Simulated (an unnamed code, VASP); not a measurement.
# GaNi in two plane-wave programs, part 2 of 2

Wanted: the spread between two codes on one cell, functional and k mesh.

VASP 6.6.1 and the unnamed code.

So far: Starting point; the unnamed code: relaxation of cell and atoms, r2SCAN.

The database entry behind the starting cell differs from later determinations by our own check (about 0.2 % long), so it need not match the best structure at ambient conditions.

## 3. VASP: relaxation of cell and atoms, r2SCAN

Level of this step: r2SCAN, spin-polarised from a ferromagnetic start (one magnetic atom a cell); plane waves and PAW (Ga_d, Ni) (VASP).

The same cell, functional, mesh and smearing now go to VASP, with its own data sets and cutoff.

Lines of VASP's logs that name or quote its potential files are left out.

Contents of INCAR:

```
SYSTEM = GaNi
PREC = Accurate
ENCUT = 520
EDIFF = 1E-06
NELM = 100
ISMEAR = -1
SIGMA = 0.05
LREAL = .FALSE.
ALGO = Normal
METAGGA = R2SCAN
LASPH = .TRUE.
NBANDS = 19
ISPIN = 2
MAGMOM = 0 1
LMAXMIX = 4
LORBIT = 11
LWAVE = .FALSE.
LCHARG = .FALSE.
KPAR = 2
IBRION = 2
NSW = 60
ISIF = 3
EDIFFG = -0.01
```

Contents of POSCAR:

```
GaNi
1.0
    2.8860000000      0.0000000000      0.0000000000
    0.0000000000      2.8860000000      0.0000000000
    0.0000000000      0.0000000000      2.8860000000
Ga Ni
1 1
Direct
    0.0000000000      0.0000000000      0.0000000000
    0.5000000000      0.5000000000      0.5000000000
```

Contents of KPOINTS:

```
Automatic mesh
0
Gamma
7 7 7
0 0 0
```

Potentials, in the order of the species: Ga_d and Ni (PBE family, release 64).

Command:

```console
$ mpirun -np 2 vasp_std
```

Numbers of over 12 decimals in the logs are rounded to 6 here.

Log:

```text
[banner, memory and clock lines left out]
running    2 mpi-ranks, on    1 nodes
 distrk:  each k-point on    1 cores,    2 groups
 distr:  one band on    1 cores,    1 groups

 POSCAR found type information on POSCAR GaNi
 POSCAR found :  2 types and       2 ions
|                                                                             |
|               ----> ADVICE to this user running VASP <----                  |
|                                                                             |
|     You enforced a specific xc type in the INCAR file but a different       |
|     [... a line on the potential file left out ...]
|     I HOPE YOU KNOW WHAT YOU ARE DOING!                                     |
|                                                                             |

 LDA part: xc-table for (None), standard interpolation
 POSCAR, INCAR and KPOINTS ok, starting setup
 FFT: planning ... GRIDC
 FFT: planning ... GRID_SOFT
 FFT: planning ... GRID
 WAVECAR not read
 entering main loop
       N       E                     dE             d eps       ncg     rms          rms(c)
DAV:   1     0.861210110798E+02    0.86121E+02   -0.11719E+04  1712   0.229E+03
DAV:   2    -0.206652239279E+02   -0.10679E+03   -0.10242E+03  1545   0.324E+02
DAV:   3    -0.272471247898E+02   -0.65819E+01   -0.65165E+01  1698   0.786E+01
DAV:   4    -0.273326839171E+02   -0.85559E-01   -0.85497E-01  1768   0.896E+00
DAV:   5    -0.273351194719E+02   -0.24356E-02   -0.24353E-02  1857   0.140E+00    0.101E+01
DAV:   6    -0.262269314000E+02    0.11082E+01   -0.22739E+01  1649   0.649E+01    0.135E+01
DAV:   7    -0.241390343656E+02    0.20879E+01   -0.58570E+00  1675   0.396E+01    0.230E+00
DAV:   8    -0.241635875671E+02   -0.24553E-01   -0.42786E-01  2068   0.769E+00    0.128E+00
DAV:   9    -0.241531433951E+02    0.10444E-01   -0.34657E-02  1881   0.222E+00    0.615E-01
DAV:  10    -0.241523601253E+02    0.78327E-03   -0.51560E-03  1966   0.859E-01    0.257E-01
DAV:  11    -0.241531321289E+02   -0.77200E-03   -0.36152E-03  1957   0.640E-01    0.658E-02
DAV:  12    -0.241531768182E+02   -0.44689E-04   -0.27272E-04  1822   0.179E-01    0.353E-02
DAV:  13    -0.241531764195E+02    0.39863E-06   -0.12089E-05  1896   0.374E-02    0.179E-02
DAV:  14    -0.241531698479E+02    0.65716E-05   -0.80595E-06  1846   0.374E-02    0.600E-03
DAV:  15    -0.241531683335E+02    0.15145E-05   -0.10756E-06   947   0.112E-02    0.880E-04
DAV:  16    -0.241531678262E+02    0.50728E-06   -0.15883E-07   856   0.383E-03
   1 F= -.24153168E+02 E0= -.24149756E+02  d E =-.241532E+02  mag=     0.0000
 curvature:   0.00 expect dE= 0.000E+00 dE for cont linesearch  0.000E+00
 trial: gam= 0.00000 g(F)=  0.000E+00 g(S)=  0.240E-02 ort = 0.000E+00 (trialstep = 0.100E+01)
 search vector abs. value=  0.240E-02
 bond charge predicted
       N       E                     dE             d eps       ncg     rms          rms(c)
DAV:   1    -0.242143665417E+02   -0.61198E-01   -0.59701E-01  1583   0.131E+01    0.198E+00
DAV:   2    -0.242134626881E+02    0.90385E-03   -0.60926E-01  1718   0.109E+01    0.183E+00
DAV:   3    -0.241577320949E+02    0.55731E-01   -0.22130E-01  1687   0.712E+00    0.481E-01
DAV:   4    -0.241538808690E+02    0.38512E-02   -0.56683E-03  2096   0.113E+00    0.101E-01
DAV:   5    -0.241534742961E+02    0.40657E-03   -0.60579E-04  2204   0.383E-01    0.248E-02
DAV:   6    -0.241534606369E+02    0.13659E-04   -0.28528E-05  2109   0.749E-02    0.996E-03
DAV:   7    -0.241534520085E+02    0.86284E-05   -0.11714E-06  1415   0.125E-02    0.126E-03
DAV:   8    -0.241534504151E+02    0.15934E-05   -0.14294E-07   886   0.336E-03    0.509E-04
DAV:   9    -0.241534501159E+02    0.29920E-06   -0.27187E-08   838   0.185E-03
   2 F= -.24153450E+02 E0= -.24150053E+02  d E =-.282290E-03  mag=    -0.0000
 trial-energy change:   -0.000282  1 .order   -0.000159   -0.002395    0.002077
 step:   0.5759(harm=  0.5356)  dis= 0.00000  next Energy=   -24.153881 (dE=-0.713E-03)
 bond charge predicted
       N       E                     dE             d eps       ncg     rms          rms(c)
DAV:   1    -0.241648816481E+02   -0.11431E-01   -0.10764E-01  1568   0.569E+00    0.832E-01
DAV:   2    -0.241645217730E+02    0.35988E-03   -0.10713E-01  1718   0.456E+00    0.773E-01
DAV:   3    -0.241546783064E+02    0.98435E-02   -0.41556E-02  1688   0.296E+00    0.213E-01
DAV:   4    -0.241539348227E+02    0.74348E-03   -0.11170E-03  2088   0.510E-01    0.391E-02
DAV:   5    -0.241538751193E+02    0.59703E-04   -0.91216E-05  2074   0.141E-01    0.849E-03
DAV:   6    -0.241538783005E+02   -0.31812E-05   -0.34552E-06  1918   0.235E-02    0.400E-03
DAV:   7    -0.241538833476E+02   -0.50471E-05   -0.25041E-07   817   0.796E-03    0.171E-04
DAV:   8    -0.241538834251E+02   -0.77481E-07   -0.40683E-08   787   0.188E-03
   3 F= -.24153883E+02 E0= -.24150480E+02  d E =-.715599E-03  mag=     0.0000
 curvature:  -0.27 expect dE=-0.486E-05 dE for cont linesearch -0.486E-05
 trial: gam= 0.00000 g(F)=  0.467E-65 g(S)=  0.183E-04 ort =-0.209E-03 (trialstep = 0.915E+00)
 search vector abs. value=  0.183E-04
 reached required accuracy - stopping structural energy minimisation
```

From OUTCAR (step 3):

```text
ion  position               nearest neighbor table
   1  0.000  0.000  0.000-   2 2.50   2 2.50   2 2.50   2 2.50   2 2.50   2 2.50   2 2.50   2 2.50

  LATTYP: Found a simple cubic cell.
 ALAT       =     2.8860000000

 Subroutine GETGRP returns: Found 48 space group operations
 (whereof 48 operations were pure point group operations)

The static configuration has the point symmetry O_h .

 Found     20 irreducible k-points:

   k-points           NKPTS =     20   k-points in BZ     NKDIM =     20   number of bands    NBANDS=     19

   dimension x,y,z NGX =    24 NGY =   24 NGZ =   24
   dimension x,y,z NGXF=    48 NGYF=   48 NGZF=   48

   ENCUT  =  520.0 eV  38.22 Ry    6.18 a.u.   5.37  5.37  5.37*2*pi/ulx,y,z

   NELECT =      23.0000    total number of electrons

 k-points in reciprocal lattice and weights: Automatic mesh
   0.00000000  0.00000000  0.00000000       0.003
   0.14285714  0.00000000  0.00000000       0.017
   0.28571429  0.00000000  0.00000000       0.017
   0.42857143  0.00000000  0.00000000       0.017
   0.14285714  0.14285714  0.00000000       0.035
   0.28571429  0.14285714  0.00000000       0.070
   0.42857143  0.14285714  0.00000000       0.070
   0.28571429  0.28571429  0.00000000       0.035
   0.42857143  0.28571429  0.00000000       0.070
[...]
0.42857143  0.42857143  0.28571429       0.070
   0.42857143  0.42857143  0.42857143       0.023

 average (electrostatic) potential at core
       1 -65.8869       2 -87.1918

 E-fermi :   9.6200

 spin component 1
 k-point     1 :       0.0000    0.0000    0.0000
  band No.  band energies     occupation
    ...
      7       6.3816      1.00000
      8       6.3816      1.00000
      9       7.9685      1.00000
     10       7.9685      1.00000
     11       7.9685      1.00000
     12      14.7056      0.00000
     13      14.7056      0.00000
     14      14.7056      0.00000
     15      20.3002      0.00000
     16      20.3002      0.00000
    ...

 k-point     2 :       0.1429    0.0000    0.0000
  band No.  band energies     occupation
    ...
      7       6.2899      1.00000
      8       6.4198      1.00000
      9       7.7708      1.00000
     10       7.7708      1.00000
     11       7.9693      1.00000
     12      12.1853      0.00000
     13      15.3503      0.00000
     14      15.3503      0.00000
     15      20.4312      0.00000
     16      21.4090      0.00000
    ...

 k-point     3 :       0.2857    0.0000    0.0000
  band No.  band energies     occupation
    ...
      8       6.5078      1.00000
      9       7.3900      1.00000
     10       7.3900      1.00000
     11       7.9709      1.00000
     12       9.4976      0.92033
     13      17.0655      0.00000
     14      17.0655      0.00000
     15      20.8189      0.00000
     16      22.1192      0.00000
     17      26.7161      0.00000
    ...

 k-point     4 :       0.4286    0.0000    0.0000
  band No.  band energies     occupation
    ...
      8       6.5808      1.00000
      9       7.1288      1.00000
     10       7.1288      1.00000
     11       7.9723      1.00000
     12       8.8076      1.00000
     13      19.4384      0.00000
     14      19.4384      0.00000
     15      21.3204      0.00000
     16      23.1618      0.00000
     17      23.1618      0.00000
    ...

 k-point     5 :       0.1429    0.1429    0.0000
  band No.  band energies     occupation
    ...
      7       6.3329      1.00000
      8       6.3833      1.00000
      9       7.5379      1.00000
     10       7.7068      1.00000
     11       7.8843      1.00000
     12      12.4354      0.00000
     13      13.0043      0.00000
     14      15.9381      0.00000
     15      21.0172      0.00000
     16      23.8926      0.00000
    ...

 k-point     6 :       0.2857    0.1429    0.0000
  band No.  band energies     occupation
    ...
      7       5.5225      1.00000
      8       6.5081      1.00000
      9       7.2158      1.00000
     10       7.4276      1.00000
     11       7.8692      1.00000
     12       9.7733      0.04449
     13      14.1608      0.00000
     14      17.5329      0.00000
     15      21.4343      0.00000
     16      22.8064      0.00000
    ...

  Total        0.0158921      0.0158921      0.0158921     -0.0000000      0.0000000     -0.0000000
  in kB        1.0673364      1.0673364      1.0673364     -0.0000000      0.0000000     -0.0000000
  external PRESSURE =       1.0673364 kB  Pullay stress =       0.0000000 kB

  energy-cutoff  :      520.00
  volume of cell :       23.86
      direct lattice vectors                 reciprocal lattice vectors
     2.878705759 -0.000000000 -0.000000000     0.347378330  0.000000000 -0.000000000
    -0.000000000  2.878705759 -0.000000000     0.000000000  0.347378330  0.000000000
     0.000000000 -0.000000000  2.878705759     0.000000000  0.000000000  0.347378330

 POSITION                                       TOTAL-FORCE (eV/Angst)
 -----------------------------------------------------------------------------------
      0.00000      0.00000      0.00000         0.000000      0.000000      0.000000
      1.43935      1.43935      1.43935        -0.000000     -0.000000      0.000000
 -----------------------------------------------------------------------------------
    total drift:                                0.000000      0.000000     -0.000000

  FREE ENERGIE OF THE ION-ELECTRON SYSTEM (eV)
  ---------------------------------------------------
  free  energy   TOTEN  =       -24.1538834251 eV

  energy  without entropy=      -24.1470769441  energy(sigma->0) =      -24.15048018

 reached required accuracy - stopping structural energy minimisation

 total charge
# of ion       s       p       d       tot
------------------------------------------
    1        0.813   0.874  10.045  11.732
    2        0.444   0.499   8.523   9.466
--------------------------------------------------
tot          1.257   1.373  18.568  21.198

 magnetization (x)
# of ion       s       p       d       tot
------------------------------------------
    1       -0.000  -0.000  -0.000  -0.000
    2        0.000   0.000   0.000   0.000
--------------------------------------------------
tot          0.000   0.000   0.000   0.000

[... 1 further part left out ...]
```

CONTCAR:

```
GaNi
   1.00000000000000
     2.8787057590796064   -0.0000000000000000   -0.0000000000000000
    -0.0000000000000000    2.8787057590796064   -0.0000000000000000
     0.0000000000000000   -0.0000000000000000    2.8787057590796064
  Ga              Ni
     1     1
Direct
     0.0000000000000000    0.0000000000000000    0.0000000000000000
     0.5000000000000000    0.5000000000000000    0.5000000000000000
```

## 4. Differences

Known differences besides the PAW data sets themselves: VASP keeps PBE cores, the unnamed code makes them for the functional; both relaxations stop at a tolerance, which leaves soft axes loose, and VASP keeps its plane-wave basis; the data sets hold 31 valence electrons in the unnamed code (default PAW (the set named soft_2) files) and 23 in VASP; the cutoff is 500 eV in the unnamed code and 520 eV in VASP; the unnamed code adds a Pulay correction to the stress that steers its cell, VASP none. Total energies have different zeros and are not compared.

Compared:

```csv
quantity,unnamed code,VASP,difference
volume (Å³),23.83,23.86,-0.09 %
"edge a after relaxation, in the typed setting (Å)",2.878,2.879,-0.03 %
```

The walks stopped with 0.00 GPa left in the unnamed code and 0.11 GPa in VASP; each walk ends within a tolerance, so the volume difference is uncertain by about these residues over the bulk modulus, most in soft cells.

## 5. Outcome

```json
{
  "difference in volume (relaxation of cell and atoms, r2SCAN)": "-0.095 %"
}
```

The difference in volume is -0.095 % (relaxation of cell and atoms, r2SCAN), within the 1.2 % picked in this series as the mark of a large difference, as far as the stopping tolerances let one tell. How closely two codes agree says nothing of how well the functional describes the real material.

[Lines on the potential files, build, host, timing and source positions are cut from VASP's logs without a mark.]

[Logs are printed without paths, hosts, clocks, repeated set-up lines and the standing remarks that a program may print on its own settings, such as how far it seeks lower states.]

[Hosts, paths, dates, database ids (printed as entryN), source tags and the programs' standing remarks are cut or masked in the printed files.]
